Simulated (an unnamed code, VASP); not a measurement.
# CrTe in two plane-wave programs, part 3 of 3

Wanted: the spread between two codes on one cell, functional and k mesh.  The cell comes out of the VASP series on this material, whose earlier steps may have relaxed, scaled or displaced it; both programs get it as it stands.

VASP 6.6.1 and the unnamed code.

So far. Step 4 (Comparison): The walks stopped with 0.04 GPa left in the unnamed code and -0.02 GPa in VASP; each walk ends within a tolerance, so the volume difference is uncertain by about these residues over the bulk modulus, most in soft cells.

## Step 6: VASP: relaxation of cell and atoms, PBEsol, DFT+U

Level of this step: PBEsol, DFT+U (Cr d 3.7 eV), spin-polarised from a ferromagnetic start; plane waves and PAW (Te, Cr_pv) (VASP).

The same cell, functional, mesh and smearing now go to VASP, with its own data sets and cutoff.

Contents of INCAR:

```
SYSTEM = CrTe
PREC = Accurate
ENCUT = 450
EDIFF = 1E-06
NELM = 100
ISMEAR = 0
SIGMA = 0.05
LREAL = .FALSE.
ALGO = Normal
GGA = PS
NBANDS = 30
ISPIN = 2
MAGMOM = 0 0 3 3
LDAU = .TRUE.
LDAUTYPE = 2
LDAUL = -1 2
LDAUU = 0 3.7
LDAUJ = 0 0
LDAUPRINT = 1
LASPH = .TRUE.
LMAXMIX = 4
LORBIT = 11
LWAVE = .FALSE.
LCHARG = .FALSE.
KPAR = 8
IBRION = 2
NSW = 50
ISIF = 3
EDIFFG = -0.006
```

Contents of POSCAR:

```
CrTe
1.0
    4.1194593189      0.0000000000      0.0000000000
   -2.0597296595      3.5675564200      0.0000000000
    0.0000000000      0.0000000000      6.3820365715
Te Cr
2 2
Direct
    0.6666666667      0.3333333333      0.7500000000
    0.3333333333      0.6666666667      0.2500000000
    0.0000000000      0.0000000000      0.5000000000
    0.0000000000      0.0000000000      0.0000000000
```

Contents of KPOINTS:

```
Automatic mesh
0
Gamma
10 10 6
0 0 0
```

The projector-augmented-wave data sets are Te and Cr_pv (PBE family, release 64).

Run with:

```
$ mpirun -np 8 vasp_std
```

Numbers of over 12 decimals in the logs are rounded to 6 here.

Output:

```text
[banner, memory and clock lines left out]
running    8 mpi-ranks, on    1 nodes
[...]
[... a notice as in an earlier step ...]

 [... a notice as in an earlier step ...]

 LDA part: xc-table for (Slater+PW92), standard interpolation
 POSCAR, INCAR and KPOINTS ok, starting setup
[...]
entering main loop
       N       E                     dE             d eps       ncg     rms          rms(c)
DAV:   1     0.291255604543E+03    0.29126E+03   -0.16945E+04  7448   0.102E+03
DAV:   2    -0.559763319075E+01   -0.29685E+03   -0.28351E+03  7038   0.303E+02
DAV:   3    -0.208462828307E+02   -0.15249E+02   -0.14931E+02  8136   0.745E+01
DAV:   4    -0.212032049339E+02   -0.35692E+00   -0.35631E+00  7938   0.104E+01
[...]
DAV:  14    -0.235603533193E+02   -0.46989E-05   -0.97371E-06  7568   0.170E-02    0.144E-02
DAV:  15    -0.235603544176E+02   -0.10983E-05   -0.16399E-06  6318   0.696E-03    0.642E-03
DAV:  16    -0.235603544998E+02   -0.82166E-07   -0.35494E-07  4506   0.402E-03
   1 F= -.23560354E+02 E0= -.23559486E+02  d E =-.235604E+02  mag=     7.9998
[...]
N       E                     dE             d eps       ncg     rms          rms(c)
DAV:   1    -0.235624740922E+02   -0.21197E-02   -0.35106E-02  7322   0.176E+00    0.408E-01
DAV:   2    -0.235602912665E+02    0.21828E-02   -0.88372E-03  7886   0.954E-01    0.322E-01
DAV:   3    -0.235604927443E+02   -0.20148E-03   -0.41563E-04  7774   0.171E-01    0.823E-02
DAV:   4    -0.235604068581E+02    0.85886E-04   -0.18253E-04  8072   0.105E-01    0.444E-02
DAV:   5    -0.235603875809E+02    0.19277E-04   -0.52848E-05  7474   0.292E-02    0.236E-02
DAV:   6    -0.235603840340E+02    0.35470E-05   -0.70330E-06  8636   0.203E-02    0.163E-02
DAV:   7    -0.235603836861E+02    0.34791E-06   -0.10393E-06  4840   0.844E-03
   2 F= -.23560384E+02 E0= -.23559514E+02  d E =-.291863E-04  mag=     8.0000
 trial-energy change:   -0.000029  1 .order   -0.000052   -0.000122    0.000019
 step:   0.6473(harm=  0.8652)  dis= 0.00000  next Energy=   -23.560388 (dE=-0.335E-04)
 reached required accuracy - stopping structural energy minimisation
```

Parts of OUTCAR (step 6):

```text
  Total       -0.0139391     -0.0139391     -0.0018850      0.0000000      0.0000000      0.0000000
  in kB       -0.2376121     -0.2376121     -0.0321326      0.0000000      0.0000000      0.0000000
  external PRESSURE =      -0.1691189 kB  Pullay stress =       0.0000000 kB

 POSITION                                       TOTAL-FORCE (eV/Angst)
 -----------------------------------------------------------------------------------
      2.06102      1.18993      4.79049        -0.000000     -0.000000      0.000000
     -0.00000      2.37987      1.59683         0.000000      0.000000      0.000000
      0.00000     -0.00000      3.19366        -0.000000      0.000000      0.000000
      0.00000     -0.00000      0.00000        -0.000000      0.000000      0.000000
 -----------------------------------------------------------------------------------
    total drift:                               -0.000000      0.000000      0.000000

  FREE ENERGIE OF THE ION-ELECTRON SYSTEM (eV)
  ---------------------------------------------------
  free  energy   TOTEN  =       -23.5603836861 eV

  energy  without entropy=      -23.5586440625  energy(sigma->0) =      -23.55951387

 magnetization (x)
# of ion       s       p       d       tot
------------------------------------------
    1        0.003  -0.251   0.019  -0.229
    2        0.003  -0.251   0.019  -0.229
    3        0.043   0.031   3.889   3.963
    4        0.043   0.031   3.889   3.963
--------------------------------------------------
tot          0.090  -0.440   7.817   7.468

[... 2 parts as in an earlier step ...]

[... 2 further parts left out ...]
[key lines of the parts left out:]
E-fermi :   7.2258
```

A U on the itinerant d states of such a compound is hard to justify; it moves the bands at the Fermi level and favours large moments.

## Step 7: Differences

What differs besides the data sets and the points named for the pairs above, as far as they apply: U acts on the PAW sphere in VASP and on atomic orbitals in the unnamed code, so only states and trends compare. Total energies have different zeros and are not compared.

Both answers:

```tsv
quantity	unnamed code	VASP	difference
volume (Å³)	95.44	93.99	+1.54 %
edge a after relaxation, in the typed setting (Å)	4.171	4.122	+1.18 %
edge c after relaxation, in the typed setting (Å)	6.335	6.387	-0.82 %
total moment (μB)	8.00	8.00	0.00
moment on Cr4 (μB)	4.00	3.96	+0.04
moment on Cr3 (μB)	4.00	3.96	+0.04
moment on Te2 (μB)	-0.29	-0.23	-0.06
moment on Te1 (μB)	-0.29	-0.23	-0.06
```

The walks stopped with 0.01 GPa left in the unnamed code and -0.02 GPa in VASP; each walk ends within a tolerance, so the volume difference is uncertain by about these residues over the bulk modulus, most in soft cells.

## Step 8: Summary of results

- difference in volume (relaxation of cell and atoms, PBEsol with D3(BJ)): 0.20 %
- difference in moment on Te2 (relaxation of cell and atoms, PBEsol, DFT+U): -0.061 μB
- difference in volume (relaxation of cell and atoms, PBEsol, DFT+U): +1.5 %

The difference in volume is 0.20 % (relaxation of cell and atoms, PBEsol with D3(BJ)), within the 1.2 % picked in this series as the mark of a large difference, as far as the stopping tolerances let one tell. Among the rows given in per cent, the largest difference of the relaxation of cell and atoms, PBEsol, DFT+U pair is in volume, +1.5 %. How closely two codes agree says nothing of how well the functional describes the real material.

[Lines on the potential files, build, host, timing and source positions are cut from VASP's logs without a mark.]

[Logs are printed without paths, hosts, clocks, repeated set-up lines and the standing remarks that a program may print on its own settings, such as how far it seeks lower states.]

[Hosts, paths, dates, database ids (printed as entryN), source tags and the programs' standing remarks are cut or masked in the printed files.]
